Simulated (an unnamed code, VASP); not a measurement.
# CaSb3 in two plane-wave programs, part 2 of 2

One calculation is typed for both programs; each brings its own data sets and cutoff. How far apart do they land?

VASP 6.6.1 and the unnamed code.

So far: The starting structure; the unnamed code: single point, LDA; VASP: single point, LDA.

### Step 3. VASP: single point, LDA (continued)

Level of this step: LDA; plane waves and PAW (Sb, Ca_pv) (VASP).

Numbers of over 12 decimals in the logs are rounded to 6 here.

OUTCAR, selected parts (step 3):

```text
ion  position               nearest neighbor table
   1  0.250  0.776  0.311-   2 2.91   2 2.91   7 3.46   7 3.46   2 3.49   2 3.49
   2  0.750  0.360  0.325-   1 2.91   1 2.91   7 3.30   7 3.35   1 3.49   1 3.49
   3  0.250  0.352  0.457-   4 2.98   4 2.98   8 3.27   7 3.28   7 3.28   7 3.28   7 3.28   8 3.64

  LATTYP: Found a simple orthorhombic cell.
 ALAT       =     4.2708039100
 B/A-ratio  =     1.0997302057
 C/A-ratio  =     5.6455026381

 Subroutine GETGRP returns: Found  2 space group operations
 (whereof  1 operations were pure point group operations)

The static configuration has the point symmetry C_1 .
 The point group associated with its full space group is C_1h.

 Found      6 irreducible k-points:

   k-points           NKPTS =      6   k-points in BZ     NKDIM =      6   number of bands    NBANDS=     44

   dimension x,y,z NGX =    18 NGY =   20 NGZ =  108
   dimension x,y,z NGXF=    36 NGYF=   40 NGZF=  216

   ENCUT  =  300.0 eV  22.05 Ry    4.70 a.u.   6.03  6.63 34.05*2*pi/ulx,y,z

   NELECT =      46.0000    total number of electrons

 k-points in reciprocal lattice and weights: Automatic mesh
   0.00000000  0.00000000  0.00000000       0.083
   0.25000000  0.00000000  0.00000000       0.167
   0.50000000  0.00000000  0.00000000       0.083
   0.00000000  0.33333333  0.00000000       0.167
   0.25000000  0.33333333  0.00000000       0.333
   0.50000000  0.33333333  0.00000000       0.167

 dipolmoment           0.000000      0.000000     -0.013032 electrons x Angstroem

 average (electrostatic) potential at core
       1 -92.7975       2 -92.9866       3 -93.0010       4 -93.1563       5 -93.0989
       6 -92.9401       7 -50.1526       8 -49.9011

 E-fermi :   0.3524

 k-point     1 :       0.0000    0.0000    0.0000
  band No.  band energies     occupation
    ...
     18      -1.7712      2.00000
     19      -1.6989      2.00000
     20      -1.4806      2.00000
     21      -0.5245      2.00000
     22       0.0040      2.00000
     23       0.3773      0.47981
     24       0.9830      0.00000
     25       1.7585      0.00000
     26       1.8150      0.00000
     27       2.1028      0.00000
    ...

 k-point     2 :       0.2500    0.0000    0.0000
  band No.  band energies     occupation
    ...
     18      -1.5394      2.00000
     19      -1.4139      2.00000
     20      -1.3223      2.00000
     21      -1.0216      2.00000
     22      -0.1864      2.00000
     23       0.4038      0.14550
     24       0.5424      0.00000
     25       1.6292      0.00000
     26       1.7896      0.00000
     27       2.0543      0.00000
    ...

 k-point     3 :       0.5000    0.0000    0.0000
  band No.  band energies     occupation
    ...
     20      -0.8249      2.00000
     21      -0.7279      2.00000
     22      -0.4290      2.00000
     23      -0.0604      2.00000
     24      -0.0143      2.00000
     25       0.7575      0.00000
     26       0.8576      0.00000
     27       1.3462      0.00000
     28       1.3914      0.00000
     29       2.0140      0.00000
    ...

  Total       -5.5554270     -5.4263566     -1.3424250      0.0000000     -0.2046846      0.0000000
  in kB      -18.4039212    -17.9763390     -4.4471619      0.0000000     -0.6780755      0.0000000
  external PRESSURE =     -13.6091407 kB  Pullay stress =       0.0000000 kB

  energy-cutoff  :      300.00
  volume of cell :      483.63
      direct lattice vectors                 reciprocal lattice vectors
     4.270803910  0.000000000  0.000000000     0.234147955  0.000000000  0.000000000
     0.000000000  4.696732062  0.000000000     0.000000000  0.212913998  0.000000000
     0.000000000  0.000000000 24.110834740     0.000000000  0.000000000  0.041475130

 POSITION                                       TOTAL-FORCE (eV/Angst)
 -----------------------------------------------------------------------------------
      1.06770      3.64446      7.50000         0.000000     -0.311726      0.344716
      3.20310      1.69041      7.84153         0.000000      0.364329      0.061277
      1.06770      1.65537     11.02966         0.000000     -0.101236     -0.334941
      3.20310      1.33847     13.08761         0.000000      0.011785      0.008997
      1.06770      1.36462     15.87255         0.000000      0.006618      0.000778
      3.20310      4.15567     16.14323         0.000000     -0.021997     -0.009780
      3.20310      4.00575     10.19442         0.000000      0.065651     -0.089745
      1.06770      3.72597     13.55636         0.000000     -0.013425      0.018698
 -----------------------------------------------------------------------------------
    total drift:                               -0.000000     -0.000239     -0.000488

  FREE ENERGIE OF THE ION-ELECTRON SYSTEM (eV)
  ---------------------------------------------------
  free  energy   TOTEN  =       -35.9702174992 eV

  energy  without entropy=      -35.9635285609  energy(sigma->0) =      -35.96687303

 vacuum level on the upper side and lower side of the slab         5.345         5.462

 total charge
# of ion       s       p       d       tot
------------------------------------------
    1        1.222   1.152   0.024   2.399
    2        1.216   1.158   0.027   2.400
    3        1.188   1.260   0.027   2.475
    4        1.211   1.217   0.036   2.464
    5        1.215   1.175   0.030   2.420
    6        1.221   1.168   0.027   2.417
    7        0.206   6.136   0.485   6.827
    8        0.212   6.151   0.577   6.940
--------------------------------------------------
tot          7.692  19.418   1.233  28.343

[... 3 further parts left out ...]
```

### Step 4. Comparison

Known differences besides the PAW data sets themselves: the two LDA forms differ slightly; the data sets hold 110 valence electrons in the unnamed code (default PAW (the set named soft_2) files) and 46 in VASP; the cutoff is 420 eV in the unnamed code and 300 eV in VASP (PREC = Normal); the unnamed code makes its cores anew for this functional, VASP keeps those of its LDA data sets. Total energies have different zeros and are not compared.

The two programs side by side:

```
                                   quantity  unnamed  VASP  difference
 work function, lower of the two faces (eV)    4.99  4.99        0.00
work function, higher of the two faces (eV)    5.11  5.11        0.00
```

Forces (eV/Å; atoms numbered as in POSCAR):

```
atom        unnamed x, y, z           VASP x, y, z
 Sb1   0.000, -0.359, 0.348   0.000, -0.312, 0.345
 Sb2    0.000, 0.412, 0.049    0.000, 0.364, 0.061
 Sb3  0.000, -0.113, -0.286  0.000, -0.101, -0.335
 Sb4   0.000, 0.015, -0.027    0.000, 0.012, 0.009
 Sb5   0.000, -0.053, 0.003    0.000, 0.007, 0.001
 Sb6   0.000, 0.039, -0.017  0.000, -0.022, -0.010
 Ca7   0.000, 0.065, -0.091   0.000, 0.066, -0.090
 Ca8   0.000, -0.007, 0.021   0.000, -0.013, 0.019
```

The forces differ by 26 meV/Å r.m.s., which is 18.0 % of the r.m.s. force of 0.14 eV/Å (both taken over all components).

### Step 5. Further runs

The difference is large enough to ask for its cause, so further runs change the set-up of one program at a time, as the table lists.

```
                                        run  r.m.s. force difference (meV/Å)
                                   as above                               26
   unnamed's larger PAW set (cutoff 620 eV)                               25
norm-conserving potentials (cutoff 1143 eV)                               19
```

Wall times of the further runs, in the table's order: the unnamed code 13 s and the unnamed code 24 s, on 4 threads of Arm Neoverse V2, shared host.

### Step 6. Results

```
r.m.s. force difference (single point, LDA) : 26 meV/Å
```

In words: The r.m.s. force difference is 26 meV/Å (single point, LDA), beyond the 12 meV/Å picked in this series as the mark of a large difference. For single point, LDA: no further run halves the r.m.s. force difference; only the unnamed code's side was varied, and the unnamed code's runs with other potentials lie closer to each other than to VASP, which for this quantity points to VASP's side; this was not tested here. How closely two codes agree says nothing of how well the functional describes the real material.

[Lines on the potential files, build, host, timing and source positions are cut from VASP's logs without a mark.]

[Logs are printed without paths, hosts, clocks, repeated set-up lines and the standing remarks that a program may print on its own settings, such as how far it seeks lower states.]

[Hosts, paths, dates, database ids (printed as entryN), source tags and the programs' standing remarks are cut or masked in the printed files.]
